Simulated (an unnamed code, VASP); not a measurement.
**TiOs in two plane-wave programs**

Wanted: the spread between two codes on one cell, functional and k mesh.

Main program and level: unnamed code; plane waves, with VASP 6.6.1 beside it; relaxation of cell and atoms at PBE.

## 1. The structure

It takes space group Pm-3m (No. 221, cubic). Conventional cell: a = 3.080 Å, b = 3.080 Å, c = 3.080 Å, α = 90.00°, β = 90.00°, γ = 90.00°. Nearest to Ti lie 8 Os at 2.67 Å. Nearest to Os lie 8 Ti at 2.67 Å. Farther neighbours are not listed.

Coordinates:

```
Ti Os
1.0
     3.08000    0.00000    0.00000
     0.00000    3.08000    0.00000
     0.00000    0.00000    3.08000
Ti Os
1 1
Direct
  0.50000 0.50000 0.50000
  0.00000 0.00000 0.00000
```

## 2. VASP: relaxation of cell and atoms, PBE

The relaxed volume is the usual yardstick between codes: its relative difference is about their pressure difference at one cell divided by the bulk modulus.

Lines of VASP's logs that name or quote its potential files are left out.

File INCAR:

```
SYSTEM = TiOs
PREC = Accurate
ENCUT = 520
EDIFF = 1E-06
NELM = 100
ISMEAR = -1
SIGMA = 0.05
LREAL = .FALSE.
ALGO = Normal
GGA = PE
NBANDS = 16
LASPH = .TRUE.
LORBIT = 11
LWAVE = .FALSE.
LCHARG = .FALSE.
KPAR = 2
IBRION = 2
NSW = 60
ISIF = 3
EDIFFG = -0.01
```

File POSCAR:

```
TiOs
1.0
    3.0800000000      0.0000000000      0.0000000000
    0.0000000000      3.0800000000      0.0000000000
    0.0000000000      0.0000000000      3.0800000000
Ti Os
1 1
Direct
    0.5000000000      0.5000000000      0.5000000000
    0.0000000000      0.0000000000      0.0000000000
```

File KPOINTS:

```
Automatic mesh
0
Gamma
6 6 6
0 0 0
```

The projector-augmented-wave data sets are Ti_sv and Os (PBE family, release 64).

Run with:

```bash
mpirun -np 2 vasp_std
```

Numbers of over 12 decimals in the logs are rounded to 6 here.

What it wrote:

```text
[banner, memory and clock lines left out]
running    2 mpi-ranks, on    1 nodes
 distrk:  each k-point on    1 cores,    2 groups
 distr:  one band on    1 cores,    1 groups

 POSCAR found type information on POSCAR TiOs
 POSCAR found :  2 types and       2 ions
 LDA part: xc-table for (Slater+PW92), standard interpolation
 POSCAR, INCAR and KPOINTS ok, starting setup
 FFT: planning ... GRIDC
 FFT: planning ... GRID_SOFT
 FFT: planning ... GRID
 WAVECAR not read
 entering main loop
       N       E                     dE             d eps       ncg     rms          rms(c)
DAV:   1     0.174416530953E+03    0.17442E+03   -0.10602E+04   656   0.142E+03
DAV:   2    -0.748727592037E+01   -0.18190E+03   -0.17656E+03   720   0.411E+02
DAV:   3    -0.219262297446E+02   -0.14439E+02   -0.14264E+02  1024   0.103E+02
DAV:   4    -0.224903181731E+02   -0.56409E+00   -0.56361E+00   736   0.162E+01
DAV:   5    -0.225118714018E+02   -0.21553E-01   -0.21553E-01   896   0.251E+00    0.155E+01
DAV:   6    -0.211830399076E+02    0.13288E+01   -0.95263E+00   728   0.328E+01    0.996E+00
DAV:   7    -0.207063213305E+02    0.47672E+00   -0.51269E+00   888   0.181E+01    0.422E+00
DAV:   8    -0.205021095398E+02    0.20421E+00   -0.10905E+00   736   0.107E+01    0.127E+00
DAV:   9    -0.205026455062E+02   -0.53597E-03   -0.63811E-02   736   0.333E+00    0.359E-01
DAV:  10    -0.205037247029E+02   -0.10792E-02   -0.39551E-03   880   0.548E-01    0.168E-01
DAV:  11    -0.205038489717E+02   -0.12427E-03   -0.44932E-04   736   0.208E-01    0.444E-02
DAV:  12    -0.205038146305E+02    0.34341E-04   -0.66409E-05   864   0.774E-02    0.124E-02
DAV:  13    -0.205038154490E+02   -0.81855E-06   -0.81313E-06   664   0.280E-02
   1 F= -.20503815E+02 E0= -.20501778E+02  d E =-.205038E+02
 curvature:   0.00 expect dE= 0.000E+00 dE for cont linesearch  0.000E+00
 trial: gam= 0.00000 g(F)=  0.000E+00 g(S)=  0.265E-01 ort = 0.000E+00 (trialstep = 0.100E+01)
 search vector abs. value=  0.265E-01
 bond charge predicted
       N       E                     dE             d eps       ncg     rms          rms(c)
DAV:   1    -0.208522213682E+02   -0.34841E+00   -0.88292E+00   656   0.372E+01    0.589E+00
DAV:   2    -0.206503212496E+02    0.20190E+00   -0.28379E+00   808   0.186E+01    0.304E+00
DAV:   3    -0.204948254034E+02    0.15550E+00   -0.11454E+00   856   0.806E+00    0.137E+00
DAV:   4    -0.204763461719E+02    0.18479E-01   -0.19501E-01   792   0.421E+00    0.463E-01
DAV:   5    -0.204819918925E+02   -0.56457E-02   -0.14489E-02   832   0.108E+00    0.231E-01
DAV:   6    -0.204846315236E+02   -0.26396E-02   -0.39817E-03   968   0.264E-01    0.225E-01
DAV:   7    -0.204858268635E+02   -0.11953E-02   -0.51786E-04   728   0.185E-01    0.159E-01
DAV:   8    -0.204871104469E+02   -0.12836E-02   -0.34644E-03   952   0.382E-01    0.318E-02
DAV:   9    -0.204871192314E+02   -0.87845E-05   -0.30238E-04   672   0.109E-01    0.271E-02
DAV:  10    -0.204871335716E+02   -0.14340E-04   -0.41171E-05   912   0.434E-02    0.860E-03
DAV:  11    -0.204871344867E+02   -0.91513E-06   -0.65271E-06   728   0.153E-02
   2 F= -.20487134E+02 E0= -.20485292E+02  d E =0.166810E-01
 trial-energy change:    0.016681  1 .order    0.016185   -0.026477    0.058848
 step:   0.3030(harm=  0.3103)  dis= 0.00000  next Energy=   -20.507812 (dE=-0.400E-02)
 bond charge predicted
       N       E                     dE             d eps       ncg     rms          rms(c)
DAV:   1    -0.206780569271E+02   -0.19092E+00   -0.42222E+00   656   0.250E+01    0.394E+00
DAV:   2    -0.205531524538E+02    0.12490E+00   -0.86622E-01   792   0.109E+01    0.183E+00
DAV:   3    -0.205195351003E+02    0.33617E-01   -0.45514E-01   856   0.500E+00    0.115E+00
DAV:   4    -0.205024932254E+02    0.17042E-01   -0.11115E-01   752   0.327E+00    0.338E-01
DAV:   5    -0.205053803640E+02   -0.28871E-02   -0.91789E-03   792   0.782E-01    0.159E-01
DAV:   6    -0.205066382134E+02   -0.12578E-02   -0.22025E-03   936   0.208E-01    0.152E-01
DAV:   7    -0.205072413483E+02   -0.60313E-03   -0.38891E-04   808   0.146E-01    0.887E-02
DAV:   8    -0.205077800216E+02   -0.53867E-03   -0.12052E-03   976   0.178E-01    0.145E-02
DAV:   9    -0.205077873518E+02   -0.73302E-05   -0.65310E-05   688   0.460E-02    0.179E-02
DAV:  10    -0.205077963357E+02   -0.89839E-05   -0.21955E-05   928   0.309E-02    0.526E-03
DAV:  11    -0.205077963469E+02   -0.11173E-07   -0.17145E-06   480   0.103E-02
   3 F= -.20507796E+02 E0= -.20505778E+02  d E =-.398090E-02
 curvature:  -0.16 expect dE=-0.758E-06 dE for cont linesearch -0.758E-06
 trial: gam= 0.00000 g(F)=  0.431E-66 g(S)=  0.489E-05 ort =-0.360E-03 (trialstep = 0.861E+00)
 search vector abs. value=  0.489E-05
 reached required accuracy - stopping structural energy minimisation
```

Hardware: 2 MPI ranks of AMD EPYC 7R43 (Zen 3), shared host.

Parts of OUTCAR (step 2):

```text
ion  position               nearest neighbor table
   1  0.500  0.500  0.500-   2 2.67   2 2.67   2 2.67   2 2.67   2 2.67   2 2.67   2 2.67   2 2.67

  LATTYP: Found a simple cubic cell.
 ALAT       =     3.0800000000

 Subroutine GETGRP returns: Found 48 space group operations
 (whereof 48 operations were pure point group operations)

The static configuration has the point symmetry O_h .

 Found     20 irreducible k-points:

   k-points           NKPTS =     20   k-points in BZ     NKDIM =     20   number of bands    NBANDS=     16

   dimension x,y,z NGX =    24 NGY =   24 NGZ =   24
   dimension x,y,z NGXF=    48 NGYF=   48 NGZF=   48

   ENCUT  =  520.0 eV  38.22 Ry    6.18 a.u.   5.73  5.73  5.73*2*pi/ulx,y,z

   NELECT =      20.0000    total number of electrons

 k-points in reciprocal lattice and weights: Automatic mesh
   0.00000000  0.00000000  0.00000000       0.005
   0.16666667  0.00000000  0.00000000       0.028
   0.33333333  0.00000000  0.00000000       0.028
   0.50000000  0.00000000  0.00000000       0.014
   0.16666667  0.16666667  0.00000000       0.056
   0.33333333  0.16666667  0.00000000       0.111
   0.50000000  0.16666667  0.00000000       0.056
   0.33333333  0.33333333  0.00000000       0.056
   0.50000000  0.33333333  0.00000000       0.056
[...]
0.50000000  0.50000000  0.33333333       0.028
   0.50000000  0.50000000  0.50000000       0.005

 average (electrostatic) potential at core
       1 -71.8333       2 -42.8979

 E-fermi :   9.3179

 k-point     1 :       0.0000    0.0000    0.0000
  band No.  band energies     occupation
    ...
      6       4.0688      2.00000
      7       4.0688      2.00000
      8       7.9171      2.00000
      9       7.9171      2.00000
     10       7.9171      2.00000
     11      11.0702      0.00000
     12      11.0702      0.00000
     13      12.8279      0.00000
     14      12.8279      0.00000
     15      12.8279      0.00000
    ...

 k-point     2 :       0.1667    0.0000    0.0000
  band No.  band energies     occupation
    ...
      6       4.3472      2.00000
      7       4.4943      2.00000
      8       7.8167      2.00000
      9       7.8167      2.00000
     10       8.1307      2.00000
     11      10.5106      0.00000
     12      11.2631      0.00000
     13      11.8125      0.00000
     14      11.8125      0.00000
     15      12.4909      0.00000
    ...

 k-point     3 :       0.3333    0.0000    0.0000
  band No.  band energies     occupation
    ...
      7       5.4126      2.00000
      8       7.6557      2.00000
      9       7.6557      2.00000
     10       8.6829      1.99999
     11       9.2489      1.59821
     12      10.4508      0.00000
     13      10.4508      0.00000
     14      11.5107      0.00000
     15      11.6988      0.00000
     16      13.6075      0.00000

  Total       -0.0082174     -0.0082174     -0.0082174      0.0000000      0.0000000      0.0000000
  in kB       -0.4446783     -0.4446783     -0.4446783      0.0000000      0.0000000      0.0000000
  external PRESSURE =      -0.4446783 kB  Pullay stress =       0.0000000 kB

  energy-cutoff  :      520.00
  volume of cell :       29.61
      direct lattice vectors                 reciprocal lattice vectors
     3.093614390  0.000000000  0.000000000     0.323246492 -0.000000000  0.000000000
     0.000000000  3.093614390  0.000000000    -0.000000000  0.323246492 -0.000000000
    -0.000000000  0.000000000  3.093614390    -0.000000000 -0.000000000  0.323246492

 POSITION                                       TOTAL-FORCE (eV/Angst)
 -----------------------------------------------------------------------------------
      1.54681      1.54681      1.54681        -0.000000      0.000000      0.000000
      0.00000      0.00000      0.00000         0.000000     -0.000000      0.000000
 -----------------------------------------------------------------------------------
    total drift:                                0.000000      0.000000     -0.000000

  FREE ENERGIE OF THE ION-ELECTRON SYSTEM (eV)
  ---------------------------------------------------
  free  energy   TOTEN  =       -20.5077963469 eV

  energy  without entropy=      -20.5037593093  energy(sigma->0) =      -20.50577783

 reached required accuracy - stopping structural energy minimisation

 total charge
# of ion       s       p       d       tot
------------------------------------------
    1        2.244   6.225   1.874  10.344
    2        0.670   0.607   6.034   7.311
--------------------------------------------------
tot          2.914   6.832   7.908  17.655

[... 3 further parts left out ...]
```

CONTCAR:

```
TiOs
   1.00000000000000
     3.0936143903985185    0.0000000000000000    0.0000000000000000
     0.0000000000000000    3.0936143903985185    0.0000000000000000
    -0.0000000000000000    0.0000000000000000    3.0936143903985185
  Ti              Os
     1     1
Direct
     0.5000000000000000    0.5000000000000000    0.5000000000000000
     0.0000000000000000    0.0000000000000000    0.0000000000000000
```

## 3. The unnamed code: relaxation of cell and atoms, PBE

The unnamed code runs on its default PAW (the set named soft_2) files.

The same cell, functional, mesh and smearing now go to the unnamed code, which takes its cutoff from its data sets.

File input.yaml:

```yaml
crystal:
  lattice:
    - [3.08, 0.0, 0.0]
    - [0.0, 3.08, 0.0]
    - [0.0, 0.0, 3.08]
  atoms:
    - { symbol: Ti, position: [0.5, 0.5, 0.5] }
    - { symbol: Os, position: [0.0, 0.0, 0.0] }
hamiltonian:
  xc: pbe
  pseudopotentials: { kind: paw }
kpoints:
  mp_grid: { grid: [6, 6, 6] }
scf:
  occupations: { method: fermi_dirac, width: 0.05 }
relax:
  f_tol: 0.01
  max_steps: 60
  cell: { stress_tol: 0.05 }
output:
  forces: true
  stress: true
```

Run with:

```bash
dft run input.yaml --threads 4 --pin off --max-ram 9216MiB --backend cpu --events-out ev --progress --plain --runs-dir out
```

What it wrote:

```text
Engine: dft, aarch64-unknown-linux-gnu
Pseudopotentials: kind: paw
Pseudopotential: Ti, paw, valence charge 12, recommended cutoff 420 eV (normal), Ti.paw
Pseudopotential: Os, paw, valence charge 16, recommended cutoff 420 eV (normal), Os.paw
Functional definition: PBE
  parameter kappa = 0.804
  parameter beta = 0.066725
  exchange = pbe_x(kappa = kappa, mu = beta*pi^2/3)
  correlation = pbe_c(beta = beta)
Crystal: 2 atoms, lattice volume = 29.218 Å³
Basis set: ecut = 420 eV, 587 PW (Γ), exchange–correlation on 48×48×48 points (8 copies of the dense FFT grid, shifted against one another)
Bands: 18, of which v1, the nominal top of the filled ones, is band 14 counted from 1 (13 counted from 0)
Symmetry: 48 space group operations
Space group: Pm-3m (ITA 221), of the structure as read, at distance tolerance 3.1e-5 Å
k-points: 20 of 216
Non-local potential: Ti, projectors of the file, l = 0: 3, l = 1: 2, l = 2: 3, l = 3: 1
Non-local potential: Os, projectors of the file, l = 0: 3, l = 1: 2, l = 2: 2, l = 3: 1
PAW form: soft (Blöchl's): semilocal exchange-correlation on the pseudo side does not see the compensation charge
PAW one-centre angular grid: Ti, 590 points (default); XC on 64 Gauss nodes
PAW one-centre angular grid: Os, 590 points (default); XC on 64 Gauss nodes
Initial density: superposition of atomic densities (neutral atoms: chi_scale 0, normalization atom), corrected by the library's trained network
Initial wavefunctions: pseudopotential atomic-orbital guess
Functional: x = pbe(κ = 0.804, μ = 0.219515), c = pbe(β = 0.066725)
SCF iter   1: F=—  HF=-13885.600516 eV  |F-HF|=—  |Δ(HF+E_count)|=         —  Δρ=3.08e-3  dr2=1.54e-3  ethr=1.77e-3  ⟨swp⟩=4.1  Hψ=1427  notcnv=0
preconditioner: auto → none  [insulator: Δε(μ)=0.342 eV  Ē_g=4.936 eV  σ=0.050 eV  W_gap=0.81  n_scr=6 (ndim 8)  ℏωp=23.8 eV  f_vac=0.000  D(μ)=0.48/eV (n_scr^D=0)  ε∞_Penn≈24.2]
SCF iter   2: F=—  HF=-13885.600918 eV  |F-HF|=—  |Δ(HF+E_count)|=   4.02e-4  Δρ=1.50e-3  dr2=2.91e-4  ethr=5.50e-6  ⟨swp⟩=2.0  Hψ=581  notcnv=0
SCF iter   3: F=—  HF=-13885.600983 eV  |F-HF|=—  |Δ(HF+E_count)|=   6.52e-5  Δρ=8.09e-5  dr2=6.83e-7  ethr=1.04e-6  ⟨swp⟩=1.9  Hψ=394  notcnv=0
SCF iter   4: F=—  HF=-13885.600975 eV  |F-HF|=—  |Δ(HF+E_count)|=   7.74e-6  Δρ=2.55e-5  dr2=1.16e-7  ethr=2.44e-9  ⟨swp⟩=2.0  Hψ=636  notcnv=0
iter 5 did not close the SCF: its close was put off for the readings that it lacked (scf_convergence_deferred on its scf_iter line)
SCF iter   5: F=-13885.600975 eV  HF=-13885.600975 eV  |F-HF|=3.26e-10  |Δ(HF+E_count)|=   1.82e-8  Δρ=4.18e-6  dr2=1.77e-9  ethr=4.15e-10  ⟨swp⟩=2.0  Hψ=587  notcnv=0
SCF iter   6: F=-13885.600975 eV  HF=-13885.600975 eV  |F-HF|=2.55e-11  |Δ(HF+E_count)|=  7.86e-10  Δρ=4.98e-7  dr2=4.20e-11  ethr=6.31e-12  ⟨swp⟩=1.2  Hψ=1017  notcnv=0
SCF 1 converged in 6 iterations: F = -13885.600975 eV  dr2 = 4.20e-11
  greatest PAW one-centre occupation: 1.000 electrons in one spin orbital (limit 2), on the Os atom at site 1 (counted from 0), in its partial waves of l = 0
relax step   1: F+E_penalty+E_count = -13885.60097510 eV  Δ(F+E_penalty+E_count) = +0.000e0 eV  max|allowed force component| = 2.551e-29 eV/Å  Δτ_max = 0.0000 Å  P = +3.588 GPa  Ω = 29.218 Å³  (6 SCF iters, dr2 threshold 1.00e-7 eV, accepted)
[...]
relax step   2: F+E_penalty+E_count = -13885.59898953 eV  Δ(F+E_penalty+E_count) = +1.986e-3 eV  max|allowed force component| = 4.799e-30 eV/Å  Δτ_max = 0.0000 Å  P = -3.966 GPa  Ω = 30.137 Å³  energy of the carried Pulay correction = -3.112e-4 eV  (6 SCF iters, dr2 threshold 2.00e-7 eV, rejected (line search))
[...]
relax step   3: F+E_penalty+E_count = -13885.60544296 eV  Δ(F+E_penalty+E_count) = -4.468e-3 eV  max|allowed force component| = 1.788e-29 eV/Å  Δτ_max = 0.0000 Å  P = -0.096 GPa  Ω = 29.647 Å³  energy of the carried Pulay correction = -1.466e-4 eV  (6 SCF iters, accepted)
[...]
relax step   4: F+E_penalty+E_count = -13885.60545029 eV  Δ(F+E_penalty+E_count) = -7.333e-6 eV  max|allowed force component| = 9.203e-31 eV/Å  Δτ_max = 0.0000 Å  P = -0.002 GPa  Ω = 29.636 Å³  energy of the carried Pulay correction = -1.428e-4 eV  (6 SCF iters, dr2 threshold 2.31e-8 eV, accepted)
[...]
relax step   5: F+E_penalty+E_count = -13885.60555230 eV  Δ(F+E_penalty+E_count) = -1.020e-4 eV  max|allowed force component| = 4.536e-30 eV/Å  Δτ_max = 0.0000 Å  P = -0.005 GPa  Ω = 29.636 Å³  stress off target by 5.30e-3 GPa  SCF on the basis re-selected at this cell (its energy is not comparable with the rows above)  (8 SCF iters)
basis re-selected at this cell: Δ(F+E_penalty+E_count) = -1.020e-4 eV, ΔP = -0.003 GPa vs the last step (what re-selecting the basis moved, of the pressure what is left beyond the Pulay correction that the steps carried, after the strain that the cell walked since its last selection, with what the two solves' SCF thresholds leave and, on support functions, any second-order correction that the steps lacked; it is no m [...]
SCF converged after 8 iterations
Free energy (F): -13885.605552 eV
Harris-Foulkes:  -13885.605552 eV  (|F-HF|=0.00e0)
Internal energy: -13885.601500 eV  (E = F + TS)
E sigma→0 (E₀):  -13885.603526 eV
Entropy (-TS):   -0.004052 eV (-2.026 meV/atom)
Fermi energy:    20.078022 eV
--- Per-component energies (eV) ---
  E_band       = -234.069997
  E_kinetic    = 835.615558
  E_local      = -1601.733334  (includes V_loc(G=0)·N_el)
  E_nonlocal   = 3.909647
  E_hartree    = 657.388476
  E_xc         = -365.311876
  E_vxc        = -407.506233  (∫ρ·V_xc dr)
  E_paw        = -10058.557619  (= ΣΔE_a)
  E_vpaw       = -379.132618  (= ΣTr[D̂ρ^β])
  E_aug_tail   = 0.000032  (compensation charges beyond the density's cutoff)
  E_ewald      = -3356.912383
  E_smearing   = -0.004052  (= −TS)
  E_closure    = 0.000000  (closes the sum)
  Σ components = -13885.605552   (vs F -13885.605552, Δ=0.00e0)
--- Forces (eV/Å), atoms counted from 1 ---
  atom   1  Ti     0.00000000     0.00000000     0.00000000
  atom   2  Os    -0.00000000    -0.00000000    -0.00000000
  max |Σ_I F_I| component: 7.76e-30 eV/Å
--- Stress (GPa, compression-positive) ---
       -0.005303      -0.000000       0.000000
       -0.000000      -0.005303       0.000000
        0.000000       0.000000      -0.005303
  P = ⅓ Tr σ = -0.0053 GPa (-0.053 kbar)
--- Relaxed structure (4 steps of the walk, 3 accepted, 1 SCFs on fresh bases) ---
  F+E_penalty+E_count = -13885.60555230 eV   max|allowed force component| = 4.536e-30 eV/Å   (the final SCF, on the basis selected at the relaxed cell)
  cell:  # Å, volume = 29.6360 Å³
    - [3.094616, 0, 0.0]
    - [0, 3.094616, 0]
    - [0.0, 0, 3.094616]
  atoms:
    - { symbol: Ti, position: [0.5, 0.5, 0.5] }
    - { symbol: Os, position: [0, 0, 0] }
```

Wall time 2.4 s (4 threads of Arm Neoverse N1, shared host); peak memory 0.29 GiB; 6.9 s of CPU time.

## 4. Comparison

Known differences besides the PAW data sets themselves: both relaxations stop at a tolerance, which leaves soft axes loose, and VASP keeps its plane-wave basis; the data sets hold 28 valence electrons in the unnamed code (default PAW (the set named soft_2) files) and 20 in VASP; the cutoff is 420 eV in the unnamed code and 520 eV in VASP; the unnamed code adds a Pulay correction to the stress that steers its cell, VASP none. Total energies have different zeros and are not compared.

The two programs side by side:

| quantity | unnamed code | VASP | difference |
| --- | --- | --- | --- |
| volume (Å³) | 29.64 | 29.61 | +0.10 % |
| edge a after relaxation, in the typed setting (Å) | 3.095 | 3.094 | +0.03 % |

The walks stopped with -0.01 GPa left in the unnamed code and -0.04 GPa in VASP; each walk ends within a tolerance, so the volume difference is uncertain by about these residues over the bulk modulus, most in soft cells.

## 5. Summary of results

```json
{"difference in volume (relaxation of cell and atoms, PBE)": "0.097 %"}
```

In words: The difference in volume is 0.097 % (relaxation of cell and atoms, PBE), within the 1.2 % picked in this series as the mark of a large difference, as far as the stopping tolerances let one tell. How closely two codes agree says nothing of how well the functional describes the real material.

[Lines on the potential files, build, host, timing and source positions are cut from VASP's logs without a mark.]

[Logs are printed without paths, hosts, clocks, repeated set-up lines and the standing remarks that a program may print on its own settings, such as how far it seeks lower states.]

[Hosts, paths, dates, database ids (printed as entryN), source tags and the programs' standing remarks are cut or masked in the printed files.]
